# Wurtzite-type BN in VASP: an affordable bulk modulus from three energies

## Aim

The system is BN in a wurtzite-type cell of 4 atoms, a dense form and not the familiar layered one. I treat it with r2SCAN and the soft PAW potentials N_s and B_s in VASP 6.6.1. Each point computes the energy of the given cell and of cells scaled in volume by 0.97 and 1.03, with nothing relaxed, and the curvature through the three energies gives the bulk modulus. It should lie within 5 GPa of the converged value at the least cost, because it is meant for stress engineering, where it links a volume strain to a pressure.

## Strategy

I begin with a low cutoff and a coarse k mesh, raise the cutoff first and the mesh second, and then recheck the cutoff on the finer mesh. The curvature is delicate: 5 GPa corresponds to only about 0.2 meV an atom in the second difference of the energies, so errors must cancel between volumes.

The use limits what the number can mean. The cell is under a tension of a few GPa, which probably lowers the modulus by more than the tolerance compared with the unstressed crystal. A strained hexagonal film also needs separate elastic constants, with the atoms free to relax. I therefore treat the study as a trial of settings, not as a source of design data.

## The runs

**Round 1: Cutoff on a coarse mesh.** A changing volume changes the number of plane waves under a fixed cutoff, which can distort the curvature. I raise the cutoff from 200 to 600 eV on the cheap 4×4×2 mesh, expecting the distortion to fade.

Held in this round: k mesh 4×4×2; SIGMA 0.05 eV; PREC Accurate; EDIFF 1e-06 eV; LREAL .FALSE.; ADDGRID .FALSE.; LASPH .TRUE.

| ENCUT | plane waves | bulk modulus at this volume, from three energies (GPa) | free energy per atom (eV) | iterations | CPU time |
| --- | --- | --- | --- | --- | --- |
| 200 eV | 156 | 1541.8 | −9.2202 | 73 | 34 s |
| 250 eV | 233 | 247.8 | −9.5032 | 71 | 40 s |
| 350 eV | 364 | 386.2 | −9.5054 | 80 | 46 s |
| 400 eV | 437 | 369.1 | −9.5094 | 58 | 40 s |
| 500 eV | 612 | 383.4 | −9.5180 | 54 | 53 s |
| 600 eV | 807 | 380.5 | −9.5196 | 52 | 68 s |

Held in all points: smearing (ISMEAR) Gaussian (0); NELM 100; ALGO Normal.

Program: VASP 6.6.1. Hardware: 1 MPI rank on Intel Xeon Platinum 8488C (Sapphire Rapids), shared host, where equal work scatters by about 50 % in time. Times and iterations are sums over the 3 runs of a point; sizes are those of its first run, the undistorted cell.

In the order of the rows, peak memory: 0.1, 0.11, 0.12, 0.12, 0.13, 0.14 GiB; pressure: −56.9, −12.6, −2.9, −3.3, −3.2, −2.9 GPa; gap on the mesh: 6.67, 6.90, 6.83, 6.84, 6.84, 6.84 eV. In all rows, irreducible k points: 8; bands: 16.

The modulus is meaningless at 200 eV and still zigzags above that: 350 eV lies 5.7 GPa above the 600 eV value and 400 eV lies 11.4 GPa below it, while 500 eV comes within 3.0 GPa. The energy nevertheless falls at every step, so it is no guide to the curvature. In theory such jumps arise because plane waves enter the basis in discrete steps as the cell grows, and eight irreducible k points average those steps poorly.

**Round 2: Denser meshes at 500 eV.** More k points should sample the bands better and also smooth the steps in the basis. I hold 500 eV, the lowest cutoff close to its successor, and refine the mesh up to 12×12×7.

Held in this round: ENCUT 500 eV; SIGMA 0.05 eV; PREC Accurate; EDIFF 1e-06 eV; LREAL .FALSE.; ADDGRID .FALSE.; LASPH .TRUE.

| k mesh | plane waves | irreducible k points | bulk modulus at this volume, from three energies (GPa) | free energy per atom (eV) | iterations | CPU time |
| --- | --- | --- | --- | --- | --- | --- |
| 6×6×3 | 622 | 14 | 378.9 | −9.5359 | 56 | 72 s |
| 7×7×4 | 618 | 24 | 381.4 | −9.5373 | 54 | 97 s |
| 9×9×5 | 622 | 36 | 378.9 | −9.5375 | 54 | 2.1 min |
| 10×10×6 | 622 | 56 | 381.5 | −9.5375 | 54 | 3.7 min |
| 12×12×7 | 622 | 76 | 380.0 | −9.5375 | 54 | 4.9 min |

In the order of the rows, gap on the mesh: 5.73, 6.13, 5.73, 5.93, 5.73 eV.

From 6×6×3 on, every mesh agrees with the densest to within 1.5 GPa, and even 4×4×2 is only 3.4 GPa too high, although its energy is off by about 20 meV an atom. Most of that error is common to the three volumes and drops out of the curvature. The gap changes with the points each mesh happens to include, but stays wide enough that no partly filled bands disturb the sampling.

**Round 3: Cutoff again at 6×6×3.** The zigzag with cutoff was seen on the coarsest mesh. I repeat the series on 6×6×3, where more k points should average the basis steps better, to see whether 350 or 400 eV becomes usable.

Other settings: k mesh 6×6×3; SIGMA 0.05 eV; PREC Accurate; EDIFF 1e-06 eV; LREAL .FALSE.; ADDGRID .FALSE.; LASPH .TRUE.

| ENCUT | plane waves | bulk modulus at this volume, from three energies (GPa) | free energy per atom (eV) | iterations | CPU time |
| --- | --- | --- | --- | --- | --- |
| 200 eV | 165 | 620.1 | −9.2308 | 69 | 33 s |
| 250 eV | 233 | 414.2 | −9.5273 | 73 | 57 s |
| 350 eV | 366 | 386.0 | −9.5234 | 76 | 64 s |
| 400 eV | 442 | 370.7 | −9.5274 | 61 | 56 s |
| 600 eV | 807 | 379.8 | −9.5376 | 55 | 1.8 min |

In the order of the rows, peak memory: 0.11, 0.11, 0.12, 0.12, 0.15 GiB; pressure: −58.2, −12.4, −3.4, −3.9, −3.4 GPa; gap on the mesh: 5.56, 5.76, 5.73, 5.73, 5.73 eV.

The finer mesh doesn't rescue the low cutoffs, contrary to my expectation: against 600 eV, 350 eV is still 6.2 GPa too high and 400 eV 9.1 GPa too low. Nearly the same errors appeared on 4×4×2, which suggests that they come from the cutoff and not from poor averaging over k points, although at 200 and 250 eV the mesh changes the modulus by far more than the tolerance. The energy even rises from 250 to 350 eV, as can happen when a cutoff lies below the potentials' default, which is probably so for 200 and 250 eV. I suspect that the FFT grid also changes in steps between the three volumes.

I adopt 500 eV with 6×6×3, which gives 378.9 GPa, 0.9 GPa below 600 eV on this mesh and 1.1 GPa below the densest mesh at 500 eV. The 4×4×2 mesh needs only 8 k points instead of 14, but its error of 3.4 GPa uses up most of the tolerance.

## Check against a tighter reference

The choice is now set against results that were kept out of sight during the study: a reference run, and the rest of a grid of 49 points, of which 16 were used above.

|  | ENCUT | k mesh | SIGMA | EDIFF | plane waves | irreducible k points | bulk modulus at this volume, from three energies (GPa) | free energy per atom (eV) | iterations | CPU time |
| --- | --- | --- | --- | --- | --- | --- | --- | --- | --- | --- |
| reference run | 900 eV | 12×12×7 | 0.02 eV | 1e-08 eV | 1484 | 76 | 379.4 | −9.5398 | 64 | 11 min |
| adopted | 500 eV | 6×6×3 | 0.05 eV | 1e-06 eV | 622 | 14 | 378.9, −0.4 | −9.5359, +0.0039 | 56 | 72 s |
| from the grid | 500 eV | 4×4×2 | 0.05 eV | 1e-06 eV | 612 | 8 | 383.4, +4.1 | −9.5180, +0.0218 | 54 | 53 s |

Alike in these rows: PREC Accurate; LREAL .FALSE.; ADDGRID .FALSE.; LASPH .TRUE.

Differences are taken against the reference run. Against it the adopted point is off by less than the tolerance. The last row is a point that stays within the tolerance along with the tighter points around it, at 0.74 times the adopted point's time. 29 of the 49 points lie within the tolerance. The reference run took 9.2 times the adopted point's time. The grid point whose settings come closest to the reference's (it has ENCUT 500 eV, SIGMA 0.05 eV, EDIFF 1e-06 eV) differs from it by +0.7 GPa. The grid's steps nearest to the reference (in brackets, settings that differ from the reference): k mesh from 10×10×6 to 12×12×7 (at ENCUT 500 eV, SIGMA 0.05 eV, EDIFF 1e-06 eV): −1.5 GPa; ENCUT from 600 eV to 900 eV (at k mesh 7×7×4, SIGMA 0.05 eV, EDIFF 1e-06 eV): −0.3 GPa. A further 1 point that was run is left out of the grid: settings that had no effect, changed the model, met a known fault of the program or were cut off by the clock. All points used took 23 min of CPU time.

## Verdict

These settings may be used for the bulk modulus of this cell at this volume, with the atoms scaled along and not relaxed. They don't give the modulus of the unstressed crystal: a tension of about 3 GPa probably lowers it by roughly 10 GPa, twice the tolerance. Nor do they replace the elastic constants that a strained film needs.

The adopted point is only 0.4 GPa below the reference, but that flatters it. At 500 eV the finer meshes scatter from −0.5 to +2.2 GPa, so I would trust the value to about 2 GPa.

I was wrong to clear the k mesh of blame for the errors at 350 and 400 eV. At 350 eV the error shrinks from +6.8 GPa on 4×4×2 to −0.2 GPa on 10×10×6, though not more cheaply than the adopted point; at 400 eV it jumps from −8.6 GPa on 6×6×3 to +6.9 GPa on 9×9×5. This fits basis steps that differ between k points, and speaks against the FFT grid as the main cause. Loosely ended SCF cycles may add a few GPa: at 400 eV on 7×7×4 the error is +5.0, +0.9 and +3.4 GPa for EDIFF of 1e-04, 1e-05 and 1e-06 eV, and nothing tighter was tested on its own.

The 4×4×2 mesh has little margin at 500 eV (+4.1 GPa), but at 600 eV it is off by only +1.1 GPa at a cost similar to the adopted point's, so much of what I called its mesh error came from the cutoff. PREC, which I didn't vary, may save time: on 10×10×6 at 500 eV, Normal gives the same +2.2 GPa as Accurate in less than half the time, but at 400 eV on 7×7×4 the difference (48 against 79 s) is too small to count on this host. Economies shouldn't be stacked untested: there, Normal with EDIFF 1e-04 eV and LREAL Auto is off by +14.5 GPa.
